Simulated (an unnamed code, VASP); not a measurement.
# HfS2: VASP beside the unnamed code

Wanted: the spread between two codes on one cell, functional and k mesh. The cell comes out of the VASP series on this material, whose earlier steps may have relaxed, scaled or displaced it; both programs get it as it stands.

Program: the unnamed code. Level of theory: plane waves, with VASP 6.6.1 beside it; single point at PBE, single point at PBE, spin-orbit coupling and band structure at PBE. Results are calculated unless marked as measured.

### 1. Starting point

Symmetry: P-3m1, No. 164, trigonal system. Conventional cell: a = 3.640 Å, b = 3.640 Å, c = 6.056 Å, α = 90.00°, β = 90.00°, γ = 120.00°. Nearest to Hf lie 6 S at 2.55 Å. Nearest to S lie 3 Hf at 2.55 Å. Farther neighbours and most contacts between anions are not listed.

Coordinates:

```cif
data_structure
_symmetry_space_group_name_H-M 'P-3m1'
_symmetry_Int_Tables_number 164
_cell_length_a 3.6397
_cell_length_b 3.6397
_cell_length_c 6.0556
_cell_angle_alpha 90.000
_cell_angle_beta 90.000
_cell_angle_gamma 120.000
_cell_volume 69.47
loop_
_atom_site_label
_atom_site_type_symbol
_atom_site_symmetry_multiplicity
_atom_site_Wyckoff_symbol
_atom_site_fract_x
_atom_site_fract_y
_atom_site_fract_z
_atom_site_occupancy
Hf1 Hf 1 a 0.00000 0.00000 0.00000 1
S1 S 2 d 0.66667 0.33333 0.76183 1
```

### 2. The unnamed code: single point, PBE

The unnamed code runs on its default PAW (the set named soft_2) files.

A single point gives forces, pressure and levels at one fixed geometry, so differences don't come from the geometry; what else differs is listed under the comparison.

File input.yaml:

```yaml
crystal:
  lattice:
    - [3.639664, 0.0, 0.0]
    - [-1.819832, 3.152042, 0.0]
    - [0.0, 0.0, 6.055562]
  atoms:
    - { symbol: Hf, position: [0.0, 0.0, 0.0] }
    - { symbol: S, position: [0.666667, 0.333333, 0.7618284402] }
    - { symbol: S, position: [0.333333, 0.666667, 0.2381715598] }
hamiltonian:
  xc: pbe
  pseudopotentials: { kind: paw }
kpoints:
  mp_grid: { grid: [8, 8, 6] }
scf:
  occupations: { method: gaussian, width: 0.02 }
  n_extra_bands: 4
output:
  forces: true
  stress: true
  eigenvalues: true
```

Run with:

```bash
$ dft run input.yaml --threads 2 --pin off --max-ram 4608MiB --backend cpu --events-out ev --progress --plain --runs-dir out
```

Numbers of over 12 decimals in the logs are rounded to 6 here.

The program printed:

```text
Warning: the atoms were moved onto the symmetric positions of the space group found under crystal.symmetry.tolerance 1.0e-5 (fractional; no operation is sought that the atoms, as they stand in a round, miss by more than twice it, and no atom is moved by as much as it), and the run uses the moved positions. Before a round's move an operation carried an atom to 3.64e-6 Å from where it should land, the largest such dist [...]
scf.n_extra_bands = 4 over 19 filled bands (N_el = 38.0): the run solves 23 bands
Engine: dft, aarch64-unknown-linux-gnu
Pseudopotentials: kind: paw
Pseudopotential: Hf, paw, valence charge 26, recommended cutoff 420 eV (normal), Hf.paw
Pseudopotential: S, paw, valence charge 6, recommended cutoff 420 eV (normal), S.paw
Functional definition: PBE
  parameter kappa = 0.804
  parameter beta = 0.066725
  exchange = pbe_x(kappa = kappa, mu = beta*pi^2/3)
  correlation = pbe_c(beta = beta)
Crystal: 3 atoms, lattice volume = 69.472 Å³
Basis set: ecut = 420 eV, 1317 PW (Γ), exchange–correlation on 50×50×90 points (8 copies of the dense FFT grid, shifted against one another)
Bands: 23, of which v1, the nominal top of the filled ones, is band 19 counted from 1 (18 counted from 0)
Symmetry: 12 space group operations
Space group: P-3m1 (ITA 164), of the structure as read, at distance tolerance 4.1e-5 Å
k-points: 50 of 384
Non-local potential: Hf, projectors of the file, l = 0: 3, l = 1: 2, l = 2: 2, l = 3: 3
Non-local potential: S, projectors of the file, l = 0: 2, l = 1: 2, l = 2: 2
PAW form: soft (Blöchl's): semilocal exchange-correlation on the pseudo side does not see the compensation charge
PAW one-centre angular grid: Hf, 590 points (default); XC on 64 Gauss nodes
PAW one-centre angular grid: S, 110 points (default); XC on 64 Gauss nodes
Initial density: superposition of atomic densities (neutral atoms: chi_scale 0, normalization atom), corrected by the library's trained network
Initial wavefunctions: pseudopotential atomic-orbital guess
Functional: x = pbe(κ = 0.804, μ = 0.219515), c = pbe(β = 0.066725)
SCF iter   1: F=—  HF=-17530.190707 eV  |F-HF|=—  |Δ(HF+E_count)|=         —  Δρ=1.35e-3  dr2=6.19e-4  ethr=1.77e-3  ⟨swp⟩=6.0  Hψ=4921  notcnv=0
preconditioner: auto → Resta (q_TF=auto, 2.467 Å⁻¹)  ε∞=5.3  [insulator: Δε(μ)=1.151 eV  Ē_g=11.717 eV  σ=0.020 eV  W_gap=1.00  n_scr=22 (ndim 8)  ℏωp=24.4 eV  f_vac=0.103  D(μ)=0.00/eV (n_scr^D=0)  ε∞_Penn≈5.3]
SCF iter   2: F=—  HF=-17530.190249 eV  |F-HF|=—  |Δ(HF+E_count)|=   4.57e-4  Δρ=8.07e-4  dr2=2.55e-4  ethr=1.63e-6  ⟨swp⟩=2.9  Hψ=2647  notcnv=0
SCF iter   3: F=—  HF=-17530.190601 eV  |F-HF|=—  |Δ(HF+E_count)|=   3.52e-4  Δρ=1.73e-4  dr2=5.25e-5  ethr=6.71e-7  ⟨swp⟩=2.0  Hψ=1992  notcnv=0
SCF iter   4: F=—  HF=-17530.190581 eV  |F-HF|=—  |Δ(HF+E_count)|=   2.06e-5  Δρ=1.05e-4  dr2=2.00e-5  ethr=1.38e-7  ⟨swp⟩=2.8  Hψ=2382  notcnv=0
SCF iter   5: F=—  HF=-17530.190586 eV  |F-HF|=—  |Δ(HF+E_count)|=   5.48e-6  Δρ=7.57e-5  dr2=7.18e-6  ethr=5.26e-8  ⟨swp⟩=2.0  Hψ=1872  notcnv=0
SCF iter   6: F=—  HF=-17530.190586 eV  |F-HF|=—  |Δ(HF+E_count)|=   1.12e-8  Δρ=2.01e-5  dr2=4.03e-7  ethr=1.89e-8  ⟨swp⟩=2.0  Hψ=1878  notcnv=0
SCF iter   7: F=-17530.190587 eV  HF=-17530.190587 eV  |F-HF|=2.90e-9  |Δ(HF+E_count)|=   6.98e-7  Δρ=7.23e-6  dr2=7.27e-8  ethr=2.63e-10  ⟨swp⟩=6.0  Hψ=5140  notcnv=0
SCF 1 converged in 7 iterations: F = -17530.190587 eV  dr2 = 7.27e-8
  greatest PAW one-centre occupation: 0.999 electrons in one spin orbital (limit 2), on the Hf atom at site 0 (counted from 0), in its partial waves of l = 0
SCF converged after 7 iterations
Free energy (F): -17530.190587 eV
Harris-Foulkes:  -17530.190587 eV  (|F-HF|=2.90e-9)
Internal energy: -17530.190587 eV  (E = F + TS)
E sigma→0 (E₀):  -17530.190587 eV
Fermi energy:    9.002347 eV
--- Per-component energies (eV) ---
  E_band       = -229.902235
  E_kinetic    = 633.964123
  E_local      = -8442.551485  (includes V_loc(G=0)·N_el)
  E_nonlocal   = -1186.908067
  E_hartree    = 3895.430212
  E_xc         = -493.956609
  E_vxc        = -440.590634  (∫ρ·V_xc dr)
  E_paw        = -8127.333299  (= ΣΔE_a)
  E_vpaw       = 1415.337266  (= ΣTr[D̂ρ^β])
  E_aug_tail   = 0.000002  (compensation charges beyond the density's cutoff)
  E_ewald      = -3808.835464
  E_smearing   = -0.000000  (= −TS)
  E_closure    = -0.000000  (closes the sum)
  Σ components = -17530.190587   (vs F -17530.190587, Δ=0.00e0)
--- Forces (eV/Å), atoms counted from 1 ---
  atom   1  Hf    -0.00000000     0.00000000     0.00000000
  atom   2  S      0.00000000    -0.00000000    -0.05962525
  atom   3  S      0.00000000     0.00000000     0.05962525
  max |Σ_I F_I| component: 9.25e-18 eV/Å
--- Stress (GPa, compression-positive) ---
        0.980153      -0.000000       0.000000
        0.000000       0.980153      -0.000000
        0.000000      -0.000000       1.456169
  P = ⅓ Tr σ = 1.1388 GPa (11.388 kbar)
--- Band table (eV; the first three rows and the last of 50) ---
  k-point 0: bands = [... 15 lower, 5.7189, 8.3772, 8.4032, 8.4032, 10.4558, 10.4558, 11.0886, 13.8994]
  k-point 1: bands = [... 15 lower, 5.7257, 7.9927, 8.3796, 8.3796, 10.4482, 10.4482, 11.1945, 14.0111]
  k-point 2: bands = [... 15 lower, 5.7394, 7.2407, 8.3329, 8.3329, 10.4329, 10.4329, 11.3150, 14.1710]
  k-point 49: bands = [... 15 lower, 5.3770, 6.2318, 6.5963, 6.9243, 10.9187, 11.9146, 12.1184, 14.1504]
```

It took 4.6 s on 2 threads of Arm Neoverse N1, shared host; peak memory 0.35 GiB.

The run ends at a pressure of 1.14 GPa, with forces up to 0.060 eV/Å.

### 3. VASP: single point, PBE

The same cell, functional, mesh and smearing now go to VASP, with its own data sets and cutoff.

Lines of VASP's logs that name or quote its potential files are left out.

File INCAR:

```
SYSTEM = HfS2
PREC = Accurate
ENCUT = 400
EDIFF = 1E-08
NELM = 100
ISMEAR = 0
SIGMA = 0.02
LREAL = .FALSE.
ALGO = Normal
GGA = PE
NBANDS = 17
LASPH = .TRUE.
LORBIT = 11
LWAVE = .FALSE.
LCHARG = .FALSE.
KPAR = 4
```

File POSCAR:

```
HfS2
1.0
    3.6396640000      0.0000000000      0.0000000000
   -1.8198320000      3.1520420000      0.0000000000
    0.0000000000      0.0000000000      6.0555620000
Hf S
1 2
Direct
    0.0000000000      0.0000000000      0.0000000000
    0.6666670000      0.3333330000      0.7618284402
    0.3333330000      0.6666670000      0.2381715598
```

File KPOINTS:

```
Automatic mesh
0
Gamma
8 8 6
0 0 0
```

File KPOINTS_OPT:

```
points round the band edges
26
Reciprocal
  0.1086956500   0.0000000000   0.0000000000 1
  0.5000000000   0.0000000000   0.5000000000 1
  0.1040614859   0.0023170821   0.0000000000 1
  0.1133298141  -0.0023170821   0.0000000000 1
  0.1086956500  -0.0040133045   0.0000000000 1
  0.1086956500   0.0040133045   0.0000000000 1
  0.1086956500   0.0000000000  -0.0077101810 1
  0.1086956500   0.0000000000   0.0077101810 1
  0.0913175345   0.0086890578   0.0000000000 1
  0.1260737655  -0.0086890578   0.0000000000 1
  0.1086956500  -0.0150498920   0.0000000000 1
  0.1086956500   0.0150498920   0.0000000000 1
  0.1086956500   0.0000000000  -0.0289131788 1
  0.1086956500   0.0000000000   0.0289131788 1
  0.4953658359   0.0023170821   0.5000000000 1
  0.5046341641  -0.0023170821   0.5000000000 1
  0.5000000000  -0.0040133045   0.5000000000 1
  0.5000000000   0.0040133045   0.5000000000 1
  0.5000000000   0.0000000000   0.4922898190 1
  0.5000000000   0.0000000000   0.5077101810 1
  0.4826218845   0.0086890578   0.5000000000 1
  0.5173781155  -0.0086890578   0.5000000000 1
  0.5000000000  -0.0150498920   0.5000000000 1
  0.5000000000   0.0150498920   0.5000000000 1
  0.5000000000   0.0000000000   0.4710868212 1
  0.5000000000   0.0000000000   0.5289131788 1
```

Potentials, in the order of the species: Hf_pv and S (PBE family, release 64).

Run with:

```bash
$ mpirun -np 4 vasp_std
```

The program printed:

```text
[banner, memory and clock lines left out]
running    4 mpi-ranks, on    1 nodes
 distrk:  each k-point on    1 cores,    4 groups
 distr:  one band on    1 cores,    1 groups

 POSCAR found type information on POSCAR HfS
 POSCAR found :  2 types and       3 ions
 LDA part: xc-table for (Slater+PW92), standard interpolation
 POSCAR, INCAR and KPOINTS ok, starting setup
 FFT: planning ... GRIDC
 FFT: planning ... GRID_SOFT
 FFT: planning ... GRID
 WAVECAR not read
 entering main loop
       N       E                     dE             d eps       ncg     rms          rms(c)
DAV:   1     0.826155368382E+02    0.82616E+02   -0.95363E+03  1700   0.928E+02
DAV:   2    -0.199149047134E+02   -0.10253E+03   -0.10004E+03  2239   0.218E+02
DAV:   3    -0.246952421856E+02   -0.47803E+01   -0.47678E+01  2314   0.432E+01
DAV:   4    -0.247526020305E+02   -0.57360E-01   -0.57330E-01  2350   0.554E+00
DAV:   5    -0.247538595065E+02   -0.12575E-02   -0.12573E-02  2418   0.747E-01    0.486E+01
DAV:   6    -0.230070271660E+02    0.17468E+01   -0.48776E+00  1995   0.106E+01    0.365E+01
DAV:   7    -0.229715976877E+02    0.35429E-01   -0.17015E+00  2322   0.749E+00    0.355E+00
DAV:   8    -0.229130035951E+02    0.58594E-01   -0.28000E-01  2051   0.298E+00    0.175E+00
DAV:   9    -0.229100410359E+02    0.29626E-02   -0.26325E-02  2263   0.982E-01    0.726E-01
DAV:  10    -0.229101617179E+02   -0.12068E-03   -0.30933E-03  2186   0.295E-01    0.339E-01
DAV:  11    -0.229102321722E+02   -0.70454E-04   -0.12461E-04  2220   0.792E-02    0.158E-01
DAV:  12    -0.229102333743E+02   -0.12021E-05   -0.27111E-05  2185   0.284E-02    0.288E-02
DAV:  13    -0.229102361581E+02   -0.27838E-05   -0.65899E-06  2054   0.146E-02    0.928E-03
DAV:  14    -0.229102363828E+02   -0.22464E-06   -0.86070E-07  2265   0.583E-03    0.451E-03
DAV:  15    -0.229102364390E+02   -0.56189E-07   -0.20022E-08  2116   0.870E-04    0.237E-03
DAV:  16    -0.229102365067E+02   -0.67796E-07   -0.33729E-08  1985   0.966E-04    0.590E-04
DAV:  17    -0.229102364898E+02    0.16972E-07   -0.10159E-09  1479   0.185E-04    0.734E-04
DAV:  18    -0.229102364815E+02    0.83089E-08   -0.59550E-10  1074   0.122E-04
   1 F= -.22910236E+02 E0= -.22910236E+02  d E =-.489753E-32
 Start KPOINTS_OPT (optional k-point list driver)
k-point batch [1-26\26]
       N       E                     dE             ncg
DAV:   1    -0.128816375165E+04   -0.11696E+05      892
DAV:   2    -0.376919883178E+04   -0.24810E+04     1223
DAV:   3    -0.388500557382E+04   -0.11581E+03     1141
DAV:   4    -0.388684722721E+04   -0.18417E+01     1287
DAV:   5    -0.388688248471E+04   -0.35257E-01     1168
DAV:   6    -0.388688370004E+04   -0.12153E-02     1263
DAV:   7    -0.388688374359E+04   -0.43544E-04     1179
DAV:   8    -0.388688374571E+04   -0.21249E-05     1231
DAV:   9    -0.388688374580E+04   -0.92266E-07     1112
DAV:  10    -0.388688374581E+04   -0.34152E-08     1006
```

From OUTCAR (step 3):

```text
ion  position               nearest neighbor table
   1  0.000  0.000  0.000-   2 2.55   3 2.55   2 2.55   3 2.55   2 2.55   3 2.55
   2  0.667  0.333  0.762-   1 2.55   1 2.55   1 2.55
   3  0.333  0.667  0.238-   1 2.55   1 2.55   1 2.55

  LATTYP: Found a hexagonal cell.
 ALAT       =     3.6396640000
 C/A-ratio  =     1.6637695128

 Subroutine GETGRP returns: Found 12 space group operations
 (whereof 12 operations were pure point group operations)

The static configuration has the point symmetry D_3d.

 Found     50 irreducible k-points:

   k-points           NKPTS =     50   k-points in BZ     NKDIM =     50   number of bands    NBANDS=     17

   dimension x,y,z NGX =    24 NGY =   24 NGZ =   40
   dimension x,y,z NGXF=    48 NGYF=   48 NGZF=   80

   ENCUT  =  400.0 eV  29.40 Ry    5.42 a.u.   5.94  5.94  9.88*2*pi/ulx,y,z

   NELECT =      22.0000    total number of electrons

 k-points in reciprocal lattice and weights: Automatic mesh
   0.00000000  0.00000000  0.00000000       0.003
   0.12500000 -0.00000000  0.00000000       0.016
   0.25000000 -0.00000000  0.00000000       0.016
   0.37500000  0.00000000  0.00000000       0.016
   0.50000000 -0.00000000  0.00000000       0.008
   0.12500000  0.12500000  0.00000000       0.016
   0.25000000  0.12500000  0.00000000       0.031
   0.37500000  0.12500000  0.00000000       0.031
   0.25000000  0.25000000  0.00000000       0.016
[...]
0.25000000  0.25000000  0.50000000       0.016
   0.37500000  0.25000000  0.50000000       0.016

 average (electrostatic) potential at core
       1 -39.6286       2 -87.5231       3 -87.5231

 E-fermi :   3.0271

 k-point     1 :       0.0000    0.0000    0.0000
  band No.  band energies     occupation
    ...
      7       0.1911      2.00000
      8       0.1911      2.00000
      9       2.8145      2.00000
     10       2.8448      2.00000
     11       2.8448      2.00000
     12       4.9164      0.00000
     13       4.9164      0.00000
     14       5.5398      0.00000
     15       8.3748      0.00000
     16       8.4002      0.00000
    ...

 k-point     2 :       0.1250   -0.0000    0.0000
  band No.  band energies     occupation
    ...
      7      -0.0217      2.00000
      8       0.2824      2.00000
      9       1.8324      2.00000
     10       2.4531      2.00000
     11       2.8650      2.00000
     12       4.9013      0.00000
     13       5.4001      0.00000
     14       5.8184      0.00000
     15       7.9504      0.00000
     16       8.3684      0.00000
    ...

 k-point     3 :       0.2500   -0.0000    0.0000
  band No.  band energies     occupation
    ...
      7      -0.2833      2.00000
      8       0.3067      2.00000
      9       0.4562      2.00000
     10       1.9135      2.00000
     11       2.4781      2.00000
     12       4.5676      0.00000
     13       6.1417      0.00000
     14       6.3953      0.00000
     15       8.3443      0.00000
     16       8.5721      0.00000
    ...

  Total        0.1665225      0.1665226      0.4256628      0.0000000      0.0000000      0.0000000
  in kB        3.8403940      3.8403952      9.8167683      0.0000000      0.0000000      0.0000000
  external PRESSURE =       5.8325192 kB  Pullay stress =       0.0000000 kB

  energy-cutoff  :      400.00
  volume of cell :       69.47
      direct lattice vectors                 reciprocal lattice vectors
     3.639664000  0.000000000  0.000000000     0.274750636  0.158627328  0.000000000
    -1.819832000  3.152042000  0.000000000     0.000000000  0.317254656  0.000000000
     0.000000000  0.000000000  6.055562000     0.000000000  0.000000000  0.165137439

 POSITION                                       TOTAL-FORCE (eV/Angst)
 -----------------------------------------------------------------------------------
      0.00000      0.00000      0.00000         0.000000      0.000000      0.000000
      1.81983      1.05068      4.61330         0.000000      0.000000      0.004002
     -0.00000      2.10136      1.44226        -0.000000     -0.000000     -0.004002
 -----------------------------------------------------------------------------------
    total drift:                                0.000000     -0.000000      0.000000

  FREE ENERGIE OF THE ION-ELECTRON SYSTEM (eV)
  ---------------------------------------------------
  free  energy   TOTEN  =       -22.9102364815 eV

  energy  without entropy=      -22.9102364815  energy(sigma->0) =      -22.91023648

 total charge
# of ion       s       p       d       tot
------------------------------------------
    1        0.310   6.519   1.426   8.254
    2        1.341   2.427   0.000   3.769
    3        1.341   2.427   0.000   3.769
--------------------------------------------------
tot          2.993  11.374   1.426  15.792

[... 3 further parts left out ...]
```

Harder data sets than Hf_pv exist (the GW ones), and pressures, volumes and forces can shift noticeably with them.

### 4. Side by side

Known differences besides the PAW data sets themselves: the data sets hold 38 valence electrons in the unnamed code (default PAW (the set named soft_2) files) and 22 in VASP; the cutoff is 420 eV in the unnamed code and 400 eV in VASP. Total energies have different zeros and are not compared.

Both answers:

```tsv
quantity	unnamed code	VASP	difference
pressure (GPa)	1.14	0.58	+0.56
gap on the k mesh (eV)	1.156	1.170	-0.014
```

At this near-relaxed geometry the largest component of a force difference is 64 meV/Å.

### 5. Further runs

The difference is large enough to ask for its cause, so further runs change the set-up of one program at a time, as the table lists.

```tsv
run	r.m.s. force difference (meV/Å)
as above	30
The unnamed code's all-electron LAPW method	32
The unnamed code's larger PAW set (cutoff 620 eV)	33
norm-conserving potentials (cutoff 1143 eV)	30
```

Wall times of the further runs, in the table's order: the unnamed code 39 s, the unnamed code 17 s and the unnamed code 16 s, on 2 threads of Arm Neoverse N1, shared host.

(Continued in part 2 of 2.)

[Lines on the potential files, build, host, timing and source positions are cut from VASP's logs without a mark.]

[Logs are printed without paths, hosts, clocks, repeated set-up lines and the standing remarks that a program may print on its own settings, such as how far it seeks lower states.]

[Hosts, paths, dates, database ids (printed as entryN), source tags and the programs' standing remarks are cut or masked in the printed files.]
